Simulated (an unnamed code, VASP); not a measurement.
# NiI2: VASP beside the unnamed code, part 2 of 2

One calculation is typed for both programs; each brings its own data sets and cutoff. How far apart do they land?

VASP 6.6.1 and the unnamed code.

So far: The structure; VASP: single point, PBE, DFT+U.

The database entry behind the starting cell differs from later determinations by our own check (an axis about 0.9 % short against later determinations), so it need not match the best structure at ambient conditions.

### Step 3. The unnamed code: single point, PBE, DFT+U

Level of this step: the unnamed code beside VASP: Kohn-Sham DFT, plane waves, PBE, DFT+U (unnamed code).

The unnamed code runs on its default PAW (the set named soft_2) files.

The same cell, functional, mesh and smearing now go to the unnamed code, which takes its cutoff from its data sets.

The input, input.yaml:

```yaml
crystal:
  lattice:
    - [1.946, 1.1235236238, 6.5446666667]
    - [-1.946, 1.1235236238, 6.5446666667]
    - [0.0, -2.2470472477, 6.5446666667]
  atoms:
    - { symbol: Ni, position: [0.0, 0.0, 0.0], spin: 2.0 }
    - { symbol: I, position: [0.25, 0.25, 0.25] }
    - { symbol: I, position: [0.75, 0.75, 0.75] }
hamiltonian:
  xc: pbe
  pseudopotentials: { kind: paw }
  hubbard: { sites: [{ species: Ni, l: d, u_eff: 6.0 }] }
magnetization:
  spin_polarized: true
kpoints:
  mp_grid: { grid: [10, 10, 10] }
scf:
  occupations: { method: fermi_dirac, width: 0.1 }
  n_extra_bands: 7
output:
  forces: true
  stress: true
  eigenvalues: true
```

Launch:

```sh
$ dft run input.yaml --threads 4 --pin off --max-ram 9216MiB --backend cpu --events-out ev --progress --plain --runs-dir out
```

Numbers of over 12 decimals in the logs are rounded to 6 here.

The program printed:

```text
basis.fft_grid_basis auto: the FFT boxes are laid along the combinations [[1, 0, -1], [0, 1, -1], [0, 0, 1]] of the cell's own vectors, 3.892, 3.892 and 6.920 Å long. The dense box has 27×27×48 points. Along the cell's own vectors, as sized, it would have 48×48×48, 3.16 times as many. Of the 12 symmetry operations that the crystal satisfies within crystal.symmetry.tolerance (time reversal apart; of a slab, those that [...]
Ni: projections on atomic orbitals take those of the free atom [Ne] 3s2 3p6 3d8 4s2, of charge +0.00 (hamiltonian.pseudopotentials.projection_atoms); the dataset's partial waves leave at most 1.6e-6 of an orbital's norm unspanned inside its sphere
I: projections on atomic orbitals take those of the free atom [Kr] 4d10 5s2 5p5, of charge +0.00 (hamiltonian.pseudopotentials.projection_atoms); the dataset's partial waves leave at most 9.4e-6 of an orbital's norm unspanned inside its sphere
scf.n_extra_bands = 7 over 26 filled bands (N_el = 52.0): the run solves 33 bands
Engine: dft, aarch64-unknown-linux-gnu
Pseudopotentials: kind: paw
Pseudopotential: Ni, paw, valence charge 18, recommended cutoff 420 eV (normal), Ni.paw
Pseudopotential: I, paw, valence charge 17, recommended cutoff 420 eV (normal), I.paw
Functional definition: PBE
  parameter kappa = 0.804
  parameter beta = 0.066725
  exchange = pbe_x(kappa = kappa, mu = beta*pi^2/3)
  correlation = pbe_c(beta = beta)
Crystal: 3 atoms, lattice volume = 85.855 Å³
Basis set: ecut = 420 eV, 1713 PW (Γ), FFT grids on a1−a3, a2−a3, a3, exchange–correlation on 54×54×96 points (8 copies of the dense FFT grid, shifted against one another)
Bands: 33, of which v1, the nominal top of the filled ones, is band 26 counted from 1 (25 counted from 0)
Symmetry: 12 space group operations
Space group: R-3m (ITA 166), of the structure as read, at distance tolerance 4.4e-5 Å
Magnetic group: BNS 166.97 (UNI 1327), of the structure as read, at distance tolerance 4.4e-5 Å
k-points: 116 of 1000
Non-local potential: Ni, projectors of the file, l = 0: 3, l = 1: 2, l = 2: 3, l = 3: 1
Non-local potential: I, projectors of the file, l = 0: 2, l = 1: 2, l = 2: 2, l = 3: 2
PAW form: soft (Blöchl's): semilocal exchange-correlation on the pseudo side does not see the compensation charge
PAW one-centre angular grid: Ni, 590 points (default); XC on 64 Gauss nodes
PAW one-centre angular grid: I, 590 points (default); XC on 64 Gauss nodes
Initial density: superposition of atomic densities (chi_scale 0.1, normalization cell, long waves kept (reshape's long-wave potential 0.11 eV rms))
Starting moments: Σ|m| = 2 μB on 1 of 3 sites
Initial wavefunctions: pseudopotential atomic-orbital guess
Functional: x = pbe(κ = 0.804, μ = 0.219515), c = pbe(β = 0.066725)
SCF iter   1: F=—  HF=-20870.215735 eV  |F-HF|=—  |Δ(HF+E_count)|=         —  Δρ=2.05e-1 (↑2.79e-2 ↓2.05e-1)  dr2=4.91e1  dr2_m=6.72e0  M=0.263 μB ∫|m|=0.289 μB  β_m=0.30  ethr=3.10e-3  ⟨swp⟩=7.8  Hψ=34844  notcnv=0
preconditioner: auto → Kerker (q_TF=auto, 2.510 Å⁻¹)  [metal: Δε(μ)=0.003 eV  Ē_g=11.822 eV  σ=0.100 eV  W_gap=0.01  n_scr=28 (ndim 8)  ℏωp=19.6 eV  f_vac=0.045  D(μ)=3.38/eV (n_scr^D=28)]
spin=Collinear: Kerker preconditioning applied to the charge; magnetization (m = ρ↑ − ρ↓) channel mixes plain (no charge-response kernel on spin).
SCF iter   2: F=—  HF=-20864.408346 eV  |F-HF|=—  |Δ(HF+E_count)|=    5.81e0  Δρ=5.80e-2 (↑3.43e-2 ↓5.80e-2)  dr2=7.58e0  dr2_m=1.29e0  M=0.955 μB ∫|m|=1.000 μB  β_m=0.30  ethr=3.10e-3  ⟨swp⟩=3.3  Hψ=20293  notcnv=0  defer=277
SCF iter   3: F=—  HF=-20863.561643 eV  |F-HF|=—  |Δ(HF+E_count)|=   8.47e-1  Δρ=2.47e-2 (↑2.35e-2 ↓2.47e-2)  dr2=2.38e0  dr2_m=2.42e-1  M=1.320 μB ∫|m|=1.358 μB  β_m=0.30  ethr=3.10e-3  ⟨swp⟩=3.2  Hψ=11114  notcnv=0  defer=281
SCF iter   4: F=—  HF=-20863.262665 eV  |F-HF|=—  |Δ(HF+E_count)|=   2.99e-1  Δρ=1.89e-2 (↑7.81e-3 ↓1.89e-2)  dr2=2.56e-1  dr2_m=1.17e-1  M=1.729 μB ∫|m|=1.756 μB  β_m=1.00  ethr=3.10e-3  ⟨swp⟩=3.1  Hψ=16945  notcnv=0  defer=283
SCF iter   5: F=—  HF=-20863.660218 eV  |F-HF|=—  |Δ(HF+E_count)|=   3.98e-1  Δρ=3.14e-2 (↑4.49e-3 ↓3.14e-2)  dr2=9.28e-1  dr2_m=1.86e-1  M=1.972 μB ∫|m|=2.025 μB  β_m=1.00  ethr=4.93e-4  ⟨swp⟩=2.2  Hψ=15270  notcnv=0  defer=287
SCF iter   6: F=—  HF=-20864.129190 eV  |F-HF|=—  |Δ(HF+E_count)|=   4.69e-1  Δρ=7.59e-2 (↑1.26e-2 ↓7.59e-2)  dr2=6.34e0  dr2_m=8.34e-1  M=1.531 μB ∫|m|=1.595 μB  β_m=0.30  ethr=4.93e-4  ⟨swp⟩=4.2  Hψ=17836  notcnv=0  defer=288
SCF iter   7: F=—  HF=-20863.782510 eV  |F-HF|=—  |Δ(HF+E_count)|=   3.47e-1  Δρ=1.71e-2 (↑4.53e-3 ↓1.71e-2)  dr2=2.71e-1  dr2_m=7.86e-2  M=1.978 μB ∫|m|=2.032 μB  β_m=1.00  ethr=4.93e-4  ⟨swp⟩=3.9  Hψ=17876  notcnv=0  defer=289
SCF iter   8: F=—  HF=-20863.928463 eV  |F-HF|=—  |Δ(HF+E_count)|=   1.46e-1  Δρ=5.23e-3 (↑2.78e-3 ↓5.23e-3)  dr2=7.63e-2  dr2_m=1.35e-3  M=1.985 μB ∫|m|=2.036 μB  β_m=1.00  ethr=4.93e-4  ⟨swp⟩=2.1  Hψ=12160  notcnv=0  defer=288
SCF iter   9: F=—  HF=-20864.075937 eV  |F-HF|=—  |Δ(HF+E_count)|=   1.47e-1  Δρ=7.43e-3 (↑2.37e-3 ↓7.43e-3)  dr2=9.26e-2  dr2_m=5.39e-3  M=1.992 μB ∫|m|=2.043 μB  β_m=1.00  ethr=1.47e-4  ⟨swp⟩=1.9  Hψ=8744  notcnv=0  defer=288
SCF iter  10: F=—  HF=-20864.169073 eV  |F-HF|=—  |Δ(HF+E_count)|=   9.31e-2  Δρ=1.11e-2 (↑4.50e-3 ↓1.11e-2)  dr2=2.01e-1  dr2_m=8.75e-3  M=1.997 μB ∫|m|=2.047 μB  β_m=1.00  ethr=1.47e-4  ⟨swp⟩=1.1  Hψ=9203  notcnv=0  defer=284
[...]
spin-set hold released at iteration 12 (site moments contracting): the magnetisation degrees of freedom join the quasi-Newton model from the next iteration; the mixer history was flushed
[...]
SCF iter  17: F=—  HF=-20864.310972 eV  |F-HF|=—  |Δ(HF+E_count)|=   1.69e-4  Δρ=1.29e-4 (↑9.62e-5 ↓1.29e-4)  dr2=5.94e-5  dr2_m=3.08e-6  M=1.999 μB ∫|m|=2.044 μB  β_m=0.95  ethr=8.76e-7  ⟨swp⟩=2.0  Hψ=9482  notcnv=0  defer=279
SCF iter  18: F=—  HF=-20864.310982 eV  |F-HF|=—  |Δ(HF+E_count)|=   1.00e-5  Δρ=1.96e-4 (↑4.53e-5 ↓1.96e-4)  dr2=5.74e-5  dr2_m=5.22e-6  M=1.999 μB ∫|m|=2.045 μB  β_m=0.98  ethr=1.14e-7  ⟨swp⟩=2.0  Hψ=13178  notcnv=0  defer=279
SCF iter  19: F=—  HF=-20864.310985 eV  |F-HF|=—  |Δ(HF+E_count)|=   3.87e-6  Δρ=2.97e-5 (↑1.62e-5 ↓2.97e-5)  dr2=1.44e-6  dr2_m=1.89e-7  M=1.999 μB ∫|m|=2.044 μB  β_m=0.94  ethr=1.10e-7  ⟨swp⟩=2.0  Hψ=9403  notcnv=0  defer=279
SCF iter  20: F=—  HF=-20864.310986 eV  |F-HF|=—  |Δ(HF+E_count)|=   6.77e-7  Δρ=2.58e-5 (↑8.03e-6 ↓2.58e-5)  dr2=9.29e-7  dr2_m=7.67e-8  M=1.999 μB ∫|m|=2.044 μB  β_m=0.97  ethr=2.76e-9  ⟨swp⟩=2.0  Hψ=12762  notcnv=0  defer=279
SCF iter  21: F=-20864.310986 eV  HF=-20864.310986 eV  |F-HF|=4.89e-8  |Δ(HF+E_count)|=   1.44e-7  Δρ=5.63e-6 (↑2.45e-6 ↓5.63e-6)  dr2=2.93e-8  dr2_m=7.60e-9  M=1.999 μB ∫|m|=2.044 μB  ethr=1.92e-10  ⟨swp⟩=11.3  Hψ=41939  notcnv=0
SCF 1 converged in 21 iterations: F = -20864.310986 eV  dr2 = 2.93e-8
  greatest PAW one-centre occupation: 1.002 electrons in one spin orbital (limit 2), on the Ni atom at site 0 (counted from 0), in its partial waves of l = 1
Symmetry: 6 space group operations
k-points: 172 of 1000
Initial density: read from a saved state, or passed on in memory by an earlier SCF of this step, an earlier step, the calling program or the single point that the run made first
Starting moments: Σ|m| = 2 μB on 1 of 3 sites; this step starts from the density that it was given
Initial wavefunctions: those read from a saved state, or passed on in memory by an earlier step or the calling program
iter 1 solved again at ethr=5.63e-11 eV; its pass at ethr=1.92e-6 eV (dr2=2.93e-8 eV) is discarded
SCF iter   1: F=—  HF=-20864.310986 eV  |F-HF|=—  |Δ(HF+E_count)|=         —  Δρ=5.63e-6 (↑2.45e-6 ↓5.63e-6)  dr2=2.93e-8  dr2_m=7.60e-9  M=1.999 μB ∫|m|=2.044 μB  ethr=5.63e-11  ⟨swp⟩=1.0  Hψ=56882  notcnv=0
preconditioner: auto → Resta (q_TF=auto, 2.510 Å⁻¹)  ε∞=4.2  [insulator: Δε(μ)=1.052 eV  Ē_g=10.952 eV  σ=0.100 eV  W_gap=0.99  n_scr=28 (ndim 8)  ℏωp=19.6 eV  f_vac=0.061  D(μ)=0.01/eV (n_scr^D=0)  ε∞_Penn≈4.2]
spin=Collinear: Resta preconditioning applied to the charge; magnetization (m = ρ↑ − ρ↓) channel mixes plain (no charge-response kernel on spin).
SCF iter   2: F=—  HF=-20864.308951 eV  |F-HF|=—  |Δ(HF+E_count)|=   2.03e-3  Δρ=2.66e-3 (↑7.55e-4 ↓2.66e-3)  dr2=1.05e-2  dr2_m=7.47e-4  M=1.999 μB ∫|m|=2.043 μB  ethr=1.92e-6  ⟨swp⟩=1.3  Hψ=50869  notcnv=0
SCF iter   3: F=—  HF=-20864.310974 eV  |F-HF|=—  |Δ(HF+E_count)|=   2.02e-3  Δρ=3.99e-5 (↑1.87e-5 ↓3.99e-5)  dr2=5.49e-6  dr2_m=3.62e-7  M=1.999 μB ∫|m|=2.044 μB  ethr=1.92e-6  ⟨swp⟩=1.0  Hψ=24125  notcnv=0
SCF iter   4: F=-20864.310986 eV  HF=-20864.310986 eV  |F-HF|=2.14e-9  |Δ(HF+E_count)|=   1.24e-5  Δρ=2.37e-6 (↑4.27e-7 ↓2.37e-6)  dr2=4.57e-9  dr2_m=1.19e-9  M=1.999 μB ∫|m|=2.044 μB  ethr=1.92e-10  ⟨swp⟩=1.7  Hψ=24396  notcnv=0
SCF 2 converged in 4 iterations: F = -20864.310986 eV  dr2 = 4.57e-9
an SCF along what the orbitals of the run's state read of its open shells (or to have them read: on a GPU, or by another smearing), with 6 of the crystal's symmetry operations given up (172 k-points in place of 116), reached no lower state that the run goes on to. This is no proof of a minimum
SCF converged after 21 iterations
Magnetization: 1.9990 μB (26.9995 up, 25.0005 down)
Absolute magnetization: 2.0439 μB (∫|ρ↑−ρ↓|, with the PAW one-centre terms)
Spin contamination: 0.0037 ħ² per cell (⟨S²⟩ above its minimum at these occupations)
Per-site moments (μB) at R_I (Å): [(1.535392, 1.146591), (0.148818, 1.146591), (0.148818, 1.146591)]
Free energy (F): -20864.310986 eV
Harris-Foulkes:  -20864.310986 eV  (|F-HF|=4.89e-8)
Internal energy: -20864.310116 eV  (E = F + TS)
E sigma→0 (E₀):  -20864.310551 eV
Entropy (-TS):   -0.000871 eV (-0.290 meV/atom)
Fermi energy:    8.721615 eV
--- Per-component energies (eV) ---
  E_band       = -1177.989037
  E_kinetic    = 654.014746
  E_local      = -9001.717486  (includes V_loc(G=0)·N_el)
  E_nonlocal   = 460.419025
  E_hartree    = 4229.028731
  E_xc         = -338.126495
  E_vxc        = -362.779806  (∫ρ·V_xc dr)
  E_hubbard    = 1.206880  (on-site DFT+U / exact-exchange correction)
  E_vhub       = -22.998419  (the Hubbard potential's part of the band-sum identity)
  E_paw        = -11265.461947  (= ΣΔE_a)
  E_vpaw       = -1362.988800  (= ΣTr[D̂ρ^β])
  E_aug_tail   = 0.000498  (compensation charges beyond the density's cutoff)
  E_ewald      = -5603.674067
  E_smearing   = -0.000871  (= −TS)
  E_closure    = 0.000000  (closes the sum)
  Σ components = -20864.310986   (vs F -20864.310986, Δ=0.00e0)
--- Forces (eV/Å), atoms counted from 1 ---
  atom   1  Ni     0.00000000     0.00000000     0.00000000
  atom   2  I      0.00000000    -0.00000000     0.46792873
  atom   3  I      0.00000000     0.00000000    -0.46792873
  max |Σ_I F_I| component: 1.97e-31 eV/Å
--- Stress (GPa, compression-positive) ---
        2.639453       0.000000       0.000000
        0.000000       2.639453       0.000000
        0.000000       0.000000       0.562534
  P = ⅓ Tr σ = 1.9471 GPa (19.471 kbar)
--- Band table (eV; the first three rows and the last of 232) ---
  k-point 0 ↑: bands = [... 22 lower, 7.7663, 7.9360, 7.9360, 8.0296, 8.0296, 11.8695, 12.9662, 14.7405, ... 3 higher]
  k-point 1 ↑: bands = [... 22 lower, 7.2425, 7.5212, 7.7367, 7.8311, 8.0046, 12.3493, 13.4567, 14.3615, ... 3 higher]
  k-point 2 ↑: bands = [... 22 lower, 6.0717, 6.5374, 7.3472, 7.7034, 7.8535, 12.5771, 13.7945, 14.9974, ... 3 higher]
  k-point 115 ↓: bands = [... 22 lower, 6.9736, 7.8983, 7.8983, 9.9715, 9.9715, 13.3543, 13.4765, 15.1567, ... 3 higher]
Occupation matrices written to <dir>
```

The job ended after 45 s (4 threads of Arm Neoverse V2, shared host; peak memory 2.4 GiB).

Reading the cycles: dr2 is the Hartree energy of the density residual (eV), the measure of convergence; HF is the Harris–Foulkes estimate of the energy, which meets the free energy F at convergence.

The run ends at a pressure of 1.95 GPa, with forces up to 0.47 eV/Å.

### Step 4. Side by side

Known differences besides the potentials themselves: U acts on the PAW sphere in VASP and on atomic orbitals in the unnamed code, so only states and trends compare; the data sets hold 52 valence electrons in the unnamed code (default PAW (the set named soft_2) files) and 24 in VASP; the cutoff is 420 eV in the unnamed code and 350 eV in VASP; site moments are counted in spheres of each program's own size. Total energies have different zeros and are not compared.

Compared:

```
              quantity  unnamed  VASP  difference
        pressure (GPa)    1.95   1.49       +0.46
gap on the k mesh (eV)   1.052  1.270      -0.218
     total moment (μB)    2.00   2.00        0.00
    moment on Ni1 (μB)    1.53   1.59       -0.05
     moment on I2 (μB)    0.15   0.14       +0.01
     moment on I3 (μB)    0.15   0.14       +0.01
```

Forces (eV/Å; atoms numbered as in POSCAR):

```
atom       unnamed x, y, z          VASP x, y, z
 Ni1   0.000, 0.000, 0.000   0.000, 0.000, 0.000
  I2   0.000, 0.000, 0.468   0.000, 0.000, 0.486
  I3  0.000, 0.000, -0.468  0.000, 0.000, -0.486
```

The forces differ by 8.4 meV/Å r.m.s., which is 3.7 % of the r.m.s. force of 0.23 eV/Å (both taken over all components). A gap on the mesh is an upper bound, since the band edges may lie between its points.

### Step 5. Outcome

| Property | Result |
| --- | --- |
| r.m.s. force difference (single point, PBE, DFT+U) | 3.7 % of the r.m.s. force |
| difference in gap on the k mesh (single point, PBE, DFT+U) | -0.22 eV |

**Reading.** The difference in gap on the k mesh is -0.22 eV (single point, PBE, DFT+U). How closely two codes agree says nothing of how well the functional describes the real material.

[Lines on the potential files, build, host, timing and source positions are cut from VASP's logs without a mark.]

[Logs are printed without paths, hosts, clocks, repeated set-up lines and the standing remarks that a program may print on its own settings, such as how far it seeks lower states.]

[Hosts, paths, dates, database ids (printed as entryN), source tags and the programs' standing remarks are cut or masked in the printed files.]
